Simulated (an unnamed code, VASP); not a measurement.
## CdCl2: VASP beside the unnamed code

Wanted: the spread between two codes on one cell, functional and k mesh.

Calculated with the unnamed code; plane waves, with VASP 6.6.1 beside it; single point at LDA.

The database entry behind the starting cell has ideal inner coordinates that were not refined, so it need not match the best structure at ambient conditions.

### Step 1. Set-up

Symmetry: R-3m, No. 166, trigonal system. Conventional cell: a = 3.850 Å, b = 3.850 Å, c = 17.460 Å, α = 90.00°, β = 90.00°, γ = 120.00°. Nearest to Cl lie 3 Cd at 2.66 Å. Nearest to Cd lie 6 Cl at 2.66 Å. Farther neighbours and most contacts between anions are not listed.

As a file:

```cif
data_structure
_symmetry_space_group_name_H-M 'R-3m:H'
_symmetry_Int_Tables_number 166
_cell_length_a 3.8500
_cell_length_b 3.8500
_cell_length_c 17.4600
_cell_angle_alpha 90.000
_cell_angle_beta 90.000
_cell_angle_gamma 120.000
_cell_volume 224.13
loop_
_atom_site_label
_atom_site_type_symbol
_atom_site_symmetry_multiplicity
_atom_site_Wyckoff_symbol
_atom_site_fract_x
_atom_site_fract_y
_atom_site_fract_z
_atom_site_occupancy
Cl1 Cl 6 c 0.00000 0.00000 0.75000 1
Cd1 Cd 3 a 0.00000 0.00000 0.00000 1
```

### Step 2. VASP: single point, LDA

A single point gives forces, pressure and levels at one fixed geometry, so differences don't come from the geometry; what else differs is listed under the comparison.

Lines of VASP's logs that name or quote its potential files are left out.

INCAR reads:

```
SYSTEM = CdCl2
PREC = Accurate
ENCUT = 400
EDIFF = 1E-05
NELM = 100
ISMEAR = 0
SIGMA = 0.05
LREAL = .FALSE.
ALGO = Normal
GGA = CA
NBANDS = 48
LWAVE = .FALSE.
LCHARG = .FALSE.
KPAR = 8
ICORELEVEL = 1
```

POSCAR reads:

```
CdCl2
1.0
    0.0000000000      2.2227985364     -5.8200000000
    5.7750000000      3.3341978046      0.0000000000
    5.7750000000     -3.3341978046      0.0000000000
Cl Cd Cl
1 3 5
Direct
    0.7500000000      0.7500000000      0.2500000000
    0.0000000000      0.0000000000      0.0000000000
    0.0000000000      0.3333333333      0.3333333333
    0.0000000000      0.6666666667      0.6666666667
    0.7500000000      0.0833333333      0.5833333333
    0.7500000000      0.4166666667      0.9166666667
    0.2500000000      0.2500000000      0.7500000000
    0.2500000000      0.5833333333      0.0833333333
    0.2500000000      0.9166666667      0.4166666667
```

KPOINTS reads:

```
Automatic mesh
0
Gamma
4 4 4
0 0 0
```

The projector-augmented-wave data sets are Cl, Cd and Cl (PBE family, release 64).

Started as:

```bash
$ mpirun -np 8 vasp_std
```

Numbers of over 12 decimals in the logs are rounded to 6 here.

The program printed:

```text
[banner, memory and clock lines left out]
running    8 mpi-ranks, on    1 nodes
 distrk:  each k-point on    1 cores,    8 groups
 distr:  one band on    1 cores,    1 groups

 POSCAR found type information on POSCAR ClCdCl
 POSCAR found :  3 types and       9 ions
|                                                                             |
|           W    W    AA    RRRRR   N    N  II  N    N   GGGG   !!!           |
|           W    W   A  A   R    R  NN   N  II  NN   N  G    G  !!!           |
|           W    W  A    A  R    R  N N  N  II  N N  N  G       !!!           |
|           W WW W  AAAAAA  RRRRR   N  N N  II  N  N N  G  GGG   !            |
|           WW  WW  A    A  R   R   N   NN  II  N   NN  G    G                |
|           W    W  A    A  R    R  N    N  II  N    N   GGGG   !!!           |
|                                                                             |
|     For optimal performance we recommend to set                             |
|       NCORE = 2 up to number-of-cores-per-socket                            |
|     NCORE specifies how many cores store one orbital (NPAR=cpu/NCORE).      |
|     This setting can greatly improve the performance of VASP for DFT.       |
|     The default, NCORE=1 might be grossly inefficient on modern             |
|     multi-core architectures or massively parallel machines. Do your        |
|     Unfortunately you need to use the default for GW and RPA                |
|     calculations (for HF NCORE is supported but not extensively tested      |
|     yet).                                                                   |
|                                                                             |

|                                                                             |
|               ----> ADVICE to this user running VASP <----                  |
|                                                                             |
|     You enforced a specific xc type in the INCAR file but a different       |
|     [... a line on the potential file left out ...]
|     I HOPE YOU KNOW WHAT YOU ARE DOING!                                     |
|                                                                             |

 LDA part: xc-table for (Slater(with rela. corr.)+CA(PZ))
 , standard interpolation
 POSCAR, INCAR and KPOINTS ok, starting setup
 FFT: planning ... GRIDC
 FFT: planning ... GRID_SOFT
 FFT: planning ... GRID
 WAVECAR not read
 entering main loop
       N       E                     dE             d eps       ncg     rms          rms(c)
DAV:   1     0.528182814083E+03    0.52818E+03   -0.32725E+04  2320   0.120E+03
DAV:   2     0.111432717532E+02   -0.51704E+03   -0.50211E+03  2752   0.318E+02
DAV:   3    -0.289871594571E+02   -0.40130E+02   -0.39856E+02  2680   0.897E+01
DAV:   4    -0.296303919673E+02   -0.64323E+00   -0.64230E+00  2704   0.120E+01
DAV:   5    -0.296442313703E+02   -0.13839E-01   -0.13838E-01  2784   0.171E+00    0.133E+01
DAV:   6    -0.279658158252E+02    0.16784E+01   -0.34173E+00  3104   0.184E+01    0.111E+01
DAV:   7    -0.278781839981E+02    0.87632E-01   -0.11559E+00  2680   0.519E+00    0.546E+00
DAV:   8    -0.278653862920E+02    0.12798E-01   -0.29126E-01  2680   0.408E+00    0.789E-01
DAV:   9    -0.278540436467E+02    0.11343E-01   -0.36977E-02  2752   0.179E+00    0.351E-01
DAV:  10    -0.278543414745E+02   -0.29783E-03   -0.40545E-03  2616   0.281E-01    0.162E-01
DAV:  11    -0.278543676195E+02   -0.26145E-04   -0.97399E-05  2768   0.494E-02    0.480E-02
DAV:  12    -0.278543745805E+02   -0.69610E-05   -0.15430E-05  1768   0.273E-02
   1 F= -.27854375E+02 E0= -.27854375E+02  d E =-.708092E-13
```

Hardware: 8 MPI ranks of Intel Xeon 6975P-C (Granite Rapids), shared host.

Parts of OUTCAR (step 2):

```text
ion  position               nearest neighbor table
   1  0.750  0.750  0.250-   2 2.66   3 2.66   4 2.66
   2  0.000  0.000  0.000-   1 2.66   7 2.66   6 2.66   5 2.66   8 2.66   9 2.66
   3  0.000  0.333  0.333-   6 2.66   9 2.66   8 2.66   5 2.66   1 2.66   7 2.66
   4  0.000  0.667  0.667-   5 2.66   8 2.66   6 2.66   9 2.66   1 2.66   7 2.66
   5  0.750  0.083  0.583-   4 2.66   3 2.66   2 2.66
   6  0.750  0.417  0.917-   3 2.66   4 2.66   2 2.66
   7  0.250  0.250  0.750-   2 2.66   3 2.66   4 2.66
   8  0.250  0.583  0.083-   4 2.66   3 2.66   2 2.66
   9  0.250  0.917  0.417-   3 2.66   4 2.66   2 2.66

  LATTYP: Found a base centered monoclinic cell.
 ALAT       =     6.6683956092
 B/A-ratio  =     1.7320508076
 C/A-ratio  =     0.9342617201
 COS(beta)  =    -0.3567879601

 Subroutine GETGRP returns: Found  2 space group operations
 (whereof  2 operations were pure point group operations)

The static configuration has the point symmetry C_1h.

 Found     24 irreducible k-points:

   k-points           NKPTS =     24   k-points in BZ     NKDIM =     24   number of bands    NBANDS=     48

   dimension x,y,z NGX =    42 NGY =   48 NGZ =   48
   dimension x,y,z NGXF=    84 NGYF=   96 NGZF=   96

   ENCUT  =  400.0 eV  29.40 Ry    5.42 a.u.  10.16 10.87 10.87*2*pi/ulx,y,z

   NELECT =      78.0000    total number of electrons

 k-points in reciprocal lattice and weights: Automatic mesh
   0.00000000  0.00000000  0.00000000       0.016
   0.25000000  0.00000000  0.00000000       0.031
   0.50000000  0.00000000  0.00000000       0.016
  -0.00000000  0.25000000 -0.00000000       0.062
   0.25000000  0.25000000 -0.00000000       0.062
   0.50000000  0.25000000 -0.00000000       0.062
  -0.25000000  0.25000000 -0.00000000       0.062
  -0.00000000  0.50000000 -0.00000000       0.031
   0.25000000  0.50000000 -0.00000000       0.062
[...]
0.25000000  0.50000000  0.50000000       0.031
   0.50000000  0.50000000  0.50000000       0.016

 the core state eigenenergies are
   1-  1s  -2743.0985  2s   -244.7658  2p   -183.6763
   2-  1s -26514.8406  2s  -3931.9343  2p  -3527.1953  3s   -728.7488  3p   -596.0379
       3d   -388.4915  4s   -100.8194  4p    -61.8676
   3-  1s -26514.8406  2s  -3931.9344  2p  -3527.1953  3s   -728.7488  3p   -596.0379
       3d   -388.4915  4s   -100.8195  4p    -61.8676
   4-  1s -26514.8406  2s  -3931.9344  2p  -3527.1953  3s   -728.7488  3p   -596.0379
       3d   -388.4915  4s   -100.8195  4p    -61.8676
   5-  1s  -2743.0985  2s   -244.7658  2p   -183.6763
   6-  1s  -2743.0985  2s   -244.7658  2p   -183.6763
   7-  1s  -2743.0985  2s   -244.7659  2p   -183.6763
   8-  1s  -2743.0985  2s   -244.7659  2p   -183.6763
   9-  1s  -2743.0985  2s   -244.7659  2p   -183.6763

 E-fermi :  -0.2615

 k-point     1 :       0.0000    0.0000    0.0000
  band No.  band energies     occupation
    ...
     35      -0.8515      2.00000
     36      -0.8515      2.00000
     37      -0.7359      2.00000
     38      -0.7359      2.00000
     39      -0.7109      2.00000
     40       2.5860      0.00000
     41       4.4834      0.00000
     42       4.4834      0.00000
     43       5.3342      0.00000
     44       7.3376      0.00000
    ...

 k-point     2 :       0.2500    0.0000    0.0000
  band No.  band energies     occupation
    ...
     35      -1.0537      2.00000
     36      -0.8699      2.00000
     37      -0.8699      2.00000
     38      -0.6603      2.00000
     39      -0.6603      2.00000
     40       3.1898      0.00000
     41       4.4839      0.00000
     42       4.4839      0.00000
     43       5.3753      0.00000
     44       7.3393      0.00000
    ...

 k-point     3 :       0.5000    0.0000    0.0000
  band No.  band energies     occupation
    ...
     35      -1.0239      2.00000
     36      -0.8943      2.00000
     37      -0.8943      2.00000
     38      -0.6024      2.00000
     39      -0.6024      2.00000
     40       3.7964      0.00000
     41       4.4844      0.00000
     42       4.4844      0.00000
     43       5.3596      0.00000
     44       7.3409      0.00000
    ...

  Total       -4.8981475     -4.8991757     -4.4785410      0.0000000      0.0002642      0.0000000
  in kB      -35.0143531    -35.0217035    -32.0148010      0.0000000      0.0018885      0.0000000
  external PRESSURE =     -34.0169525 kB  Pullay stress =       0.0000000 kB

  energy-cutoff  :      400.00
  volume of cell :      224.13
      direct lattice vectors                 reciprocal lattice vectors
     0.000000000  2.222798536 -5.820000000     0.000000000  0.000000000 -0.171821306
     5.775000000  3.334197805  0.000000000     0.086580087  0.149961109  0.057273769
     5.775000000 -3.334197805  0.000000000     0.086580087 -0.149961109 -0.057273769

 POSITION                                       TOTAL-FORCE (eV/Angst)
 -----------------------------------------------------------------------------------
      5.77500      3.33420     -4.36500         0.000000     -0.000008     -0.399296
      0.00000      0.00000      0.00000         0.000000     -0.000004      0.000005
      3.85000      0.00000      0.00000         0.000002     -0.000001      0.000007
      7.70000      0.00000      0.00000        -0.000002     -0.000001      0.000007
      3.85000      0.00000     -4.36500        -0.000019     -0.000018     -0.399300
      7.70000      0.00000     -4.36500         0.000019     -0.000018     -0.399300
      5.77500     -1.11140     -1.45500         0.000000     -0.000006      0.399298
      3.85000      2.22280     -1.45500        -0.000013      0.000027      0.399290
      7.70000      2.22280     -1.45500         0.000013      0.000027      0.399290
 -----------------------------------------------------------------------------------
    total drift:                                0.000000      0.000022     -0.000037

  FREE ENERGIE OF THE ION-ELECTRON SYSTEM (eV)
  ---------------------------------------------------
  free  energy   TOTEN  =       -27.8543745805 eV

  energy  without entropy=      -27.8543745805  energy(sigma->0) =      -27.85437458

[... 3 further parts left out ...]
```

These are scalar-relativistic Kohn-Sham levels of the ground state, with no core hole, so they are not binding energies.

### Step 3. The unnamed code: single point, LDA

The unnamed code runs on its default PAW (the set named soft_2) files.

The same cell, functional (in two slightly different forms), mesh and smearing now go to the unnamed code, which takes its cutoff from its data sets.

input.yaml reads:

```yaml
crystal:
  lattice:
    - [0.0, 2.2227985364, -5.82]
    - [5.775, 3.3341978046, 0.0]
    - [5.775, -3.3341978046, 0.0]
  atoms:
    - { symbol: Cl, position: [0.75, 0.75, 0.25] }
    - { symbol: Cd, position: [0.0, 0.0, 0.0] }
    - { symbol: Cd, position: [0.0, 0.3333333333, 0.3333333333] }
    - { symbol: Cd, position: [0.0, 0.6666666667, 0.6666666667] }
    - { symbol: Cl, position: [0.75, 0.0833333333, 0.5833333333] }
    - { symbol: Cl, position: [0.75, 0.4166666667, 0.9166666667] }
    - { symbol: Cl, position: [0.25, 0.25, 0.75] }
    - { symbol: Cl, position: [0.25, 0.5833333333, 0.0833333333] }
    - { symbol: Cl, position: [0.25, 0.9166666667, 0.4166666667] }
hamiltonian:
  xc: lda
  pseudopotentials: { kind: paw }
kpoints:
  mp_grid: { grid: [4, 4, 4] }
scf:
  occupations: { method: gaussian, width: 0.05 }
  n_extra_bands: 6
output:
  forces: true
  stress: true
  eigenvalues: true
```

Started as:

```bash
$ dft run input.yaml --threads 4 --pin off --max-ram 9216MiB --backend cpu --events-out ev --progress --plain --runs-dir out
```

The program printed:

```text
scf.n_extra_bands = 6 over 51 filled bands (N_el = 102.0): the run solves 57 bands
Engine: dft, aarch64-unknown-linux-gnu
Pseudopotentials: kind: paw
Pseudopotential: Cl, paw, valence charge 7, recommended cutoff 420 eV (normal), Cl.paw
Pseudopotential: Cd, paw, valence charge 20, recommended cutoff 420 eV (normal), Cd.paw
Functional definition: SPW92
  exchange = slater_x
  correlation = pw_c
Crystal: 9 atoms, lattice volume = 224.128 Å³
Basis set: ecut = 420 eV, 4401 PW (Γ)
Bands: 57, of which v1, the nominal top of the filled ones, is band 51 counted from 1 (50 counted from 0)
Symmetry: 12 space group operations
Space group: R-3m (ITA 166), of the structure as read, at distance tolerance 6.1e-5 Å
k-points: 24 of 64
Non-local potential: Cl, projectors of the file, l = 0: 2, l = 1: 2, l = 2: 2
Non-local potential: Cd, projectors of the file, l = 0: 3, l = 1: 2, l = 2: 2, l = 3: 1
PAW form: soft (Blöchl's): semilocal exchange-correlation on the pseudo side does not see the compensation charge
PAW frozen core: Cl, regenerated for the run's functional, and the local potential with it (the file was generated under x = pbe(κ = 0.804, μ = 0.219515), c = pbe(β = 0.066725))
PAW frozen core: Cd, regenerated for the run's functional, and the local potential with it (the file was generated under x = pbe(κ = 0.804, μ = 0.219515), c = pbe(β = 0.066725))
PAW one-centre angular grid: Cl, 110 points (default); XC on 64 Gauss nodes
PAW one-centre angular grid: Cd, 590 points (default); XC on 64 Gauss nodes
Initial density: superposition of atomic densities (neutral atoms: chi_scale 0, normalization atom), corrected by the library's trained network
Initial wavefunctions: pseudopotential atomic-orbital guess
Functional: x = slater, c = lda
SCF iter   1: F=—  HF=-30627.497115 eV  |F-HF|=—  |Δ(HF+E_count)|=         —  Δρ=8.56e-3  dr2=1.58e-1  ethr=1.77e-3  ⟨swp⟩=7.3  Hψ=5170  notcnv=0
preconditioner: auto → Resta (q_TF=auto, 2.393 Å⁻¹)  ε∞=5.1  [insulator: Δε(μ)=2.986 eV  Ē_g=10.868 eV  σ=0.050 eV  W_gap=1.00  n_scr=54 (ndim 8)  ℏωp=21.9 eV  f_vac=0.121  D(μ)=0.00/eV (n_scr^D=0)  ε∞_Penn≈5.1]
SCF iter   2: F=—  HF=-30627.452699 eV  |F-HF|=—  |Δ(HF+E_count)|=   4.44e-2  Δρ=3.87e-3  dr2=3.20e-2  ethr=1.55e-4  ⟨swp⟩=2.3  Hψ=2547  notcnv=0  defer=17
SCF iter   3: F=—  HF=-30627.443336 eV  |F-HF|=—  |Δ(HF+E_count)|=   9.36e-3  Δρ=9.10e-4  dr2=1.26e-3  ethr=3.14e-5  ⟨swp⟩=2.0  Hψ=1735  notcnv=0  defer=17
SCF iter   4: F=—  HF=-30627.443251 eV  |F-HF|=—  |Δ(HF+E_count)|=   8.54e-5  Δρ=2.62e-4  dr2=1.46e-4  ethr=1.23e-6  ⟨swp⟩=3.0  Hψ=2826  notcnv=0  defer=17
SCF iter   5: F=—  HF=-30627.443259 eV  |F-HF|=—  |Δ(HF+E_count)|=   8.30e-6  Δρ=6.54e-5  dr2=1.28e-5  ethr=1.44e-7  ⟨swp⟩=3.0  Hψ=2837  notcnv=0  defer=17
SCF iter   6: F=—  HF=-30627.443074 eV  |F-HF|=—  |Δ(HF+E_count)|=   1.85e-4  Δρ=1.42e-5  dr2=1.12e-6  ethr=1.25e-8  ⟨swp⟩=2.0  Hψ=1977  notcnv=0  defer=17
SCF iter   7: F=-30627.443074 eV  HF=-30627.443074 eV  |F-HF|=1.35e-8  |Δ(HF+E_count)|=   1.28e-7  Δρ=4.37e-6  dr2=4.76e-8  ethr=9.80e-11  ⟨swp⟩=8.8  Hψ=5964  notcnv=0
SCF 1 converged in 7 iterations: F = -30627.443074 eV  dr2 = 4.76e-8
  greatest PAW one-centre occupation: 1.000 electrons in one spin orbital (limit 2), on the Cd atom at site 3 (counted from 0), in its partial waves of l = 0
SCF converged after 7 iterations
Free energy (F): -30627.443074 eV
Harris-Foulkes:  -30627.443074 eV  (|F-HF|=1.35e-8)
Internal energy: -30627.443074 eV  (E = F + TS)
E sigma→0 (E₀):  -30627.443074 eV
Fermi energy:    5.207481 eV
--- Per-component energies (eV) ---
  E_band       = -1726.393074
  E_kinetic    = 2474.624365
  E_local      = -14957.387252  (includes V_loc(G=0)·N_el)
  E_nonlocal   = 309.530424
  E_hartree    = 6726.321984
  E_xc         = -1155.947365
  E_vxc        = -1384.886843  (∫ρ·V_xc dr)
  E_paw        = -15598.119084  (= ΣΔE_a)
  E_vpaw       = -1620.930390  (= ΣTr[D̂ρ^β])
  E_aug_tail   = 0.000630  (compensation charges beyond the density's cutoff)
  E_ewald      = -8429.909433
  E_core_change = 3.442657  (= ΣΔE_core)
  E_smearing   = -0.000000  (= −TS)
  E_closure    = 0.000000  (closes the sum)
  Σ components = -30627.443074   (vs F -30627.443074, Δ=0.00e0)
--- Forces (eV/Å), atoms counted from 1 ---
  atom   1  Cl    -0.00000000    -0.00000206    -0.46175966
  atom   2  Cd     0.00000000     0.00000000     0.00000000
  atom   3  Cd     0.00000000     0.00000000     0.00000000
  atom   4  Cd     0.00000000     0.00000000     0.00000000
  atom   5  Cl    -0.00000000    -0.00000206    -0.46175966
  atom   6  Cl     0.00000000    -0.00000206    -0.46175966
  atom   7  Cl    -0.00000000     0.00000206     0.46175966
  atom   8  Cl     0.00000000     0.00000206     0.46175966
  atom   9  Cl     0.00000000     0.00000206     0.46175966
  max |Σ_I F_I| component: 1.45e-19 eV/Å
--- Stress (GPa, compression-positive) ---
       -3.736296      -0.000000      -0.000000
       -0.000000      -3.736209      -0.000002
       -0.000000      -0.000002      -3.355254
  P = ⅓ Tr σ = -3.6093 GPa (-36.093 kbar)
--- Band table (eV; the first three rows and the last of 24) ---
  k-point 0: bands = [... 47 lower, 3.3220, 3.4379, 3.4379, 3.4574, 6.7462, 8.6304, 8.6304, 9.4868, ... 2 higher]
  k-point 1: bands = [... 47 lower, 3.2686, 3.3366, 3.3819, 3.5295, 7.4727, 8.5312, 8.5626, 10.1518, ... 2 higher]
  k-point 2: bands = [... 47 lower, 3.0779, 3.2829, 3.5396, 3.5396, 8.3517, 8.3517, 8.3584, 10.7065, ... 2 higher]
  k-point 23: bands = [... 47 lower, 2.9408, 3.2829, 3.4190, 3.4190, 8.3501, 8.3501, 8.3584, 10.7065, ... 2 higher]
```

Elapsed: 4.6 s, on 4 threads of Arm Neoverse V1, shared host; peak memory 0.68 GiB.

The column dr2 measures how far the density is from self-consistency, as an energy; F and HF (Harris–Foulkes) agree once it is small.

The run ends at a pressure of -3.61 GPa, with forces up to 0.46 eV/Å.

### Step 4. Differences

Known differences besides the potentials themselves: the two LDA forms differ slightly; the data sets hold 102 valence electrons in the unnamed code (default PAW (the set named soft_2) files) and 78 in VASP; the cutoff is 420 eV in the unnamed code and 400 eV in VASP; the unnamed code makes its cores anew for this functional, VASP keeps those of its PBE data sets; VASP's log shows a relativistic correction to its local exchange, the unnamed code's none. Total energies have different zeros and are not compared.

The two programs side by side:

```tsv
quantity	unnamed code	VASP	difference
pressure (GPa)	-3.61	-3.40	-0.21
gap on the k mesh (eV)	3.078	3.093	-0.014
```

Forces (eV/Å; atoms numbered as in POSCAR):

```tsv
atom	unnamed code x, y, z	VASP x, y, z
Cl1	0.000, 0.000, -0.462	0.000, 0.000, -0.399
Cd2	0.000, 0.000, 0.000	0.000, 0.000, 0.000
Cd3	0.000, 0.000, 0.000	0.000, 0.000, 0.000
Cd4	0.000, 0.000, 0.000	0.000, 0.000, 0.000
Cl5	0.000, 0.000, -0.462	0.000, 0.000, -0.399
Cl6	0.000, 0.000, -0.462	0.000, 0.000, -0.399
Cl7	0.000, 0.000, 0.462	0.000, 0.000, 0.399
Cl8	0.000, 0.000, 0.462	0.000, 0.000, 0.399
Cl9	0.000, 0.000, 0.462	0.000, 0.000, 0.399
```

The forces differ by 29 meV/Å r.m.s., which is 15.6 % of the r.m.s. force of 0.19 eV/Å (both taken over all components). A gap on the mesh is an upper bound, since the band edges may lie between its points.

### Step 5. Further runs

Further runs change the set-up of one program: the unnamed code's method, potentials or start, or VASP's data sets, cutoff or form of LDA. The table gives the unnamed code less VASP for each quantity, since a change that brings one quantity closer may part another.

```tsv
run	r.m.s. force difference (meV/Å)	pressure (GPa)	gap on the k mesh (eV)
as above	29	-0.21	-0.014
cores kept as stored	28	-0.19	-0.011
The unnamed code's all-electron LAPW method	28	-0.19	-0.012
The unnamed code's larger PAW set (cutoff 900 eV)	29	-0.20	-0.014
norm-conserving potentials (cutoff 1388 eV)	27	-0.17	-0.014
```

Wall times of the further runs, in the table's order: the unnamed code 6.9 s, the unnamed code 41 s, the unnamed code 21 s and the unnamed code 40 s, on 4 threads of Arm Neoverse V1, shared host.

### Step 6. Outcome

```yaml
r_m_s_force_difference_single_point_lda: 29 meV/Å
```

The r.m.s. force difference is 29 meV/Å (single point, LDA), beyond the 12 meV/Å picked in this series as the mark of a large difference. For single point, LDA, no further run moves any of the tabulated differences by more than a quarter of its size. Such differences can come from data sets, numerical settings and the points named under the comparisons, not from the functional's error against experiment.

[Lines on the potential files, build, host, timing and source positions are cut from VASP's logs without a mark.]

[Logs are printed without paths, hosts, clocks, repeated set-up lines and the standing remarks that a program may print on its own settings, such as how far it seeks lower states.]

[Hosts, paths, dates, database ids (printed as entryN), source tags and the programs' standing remarks are cut or masked in the printed files.]
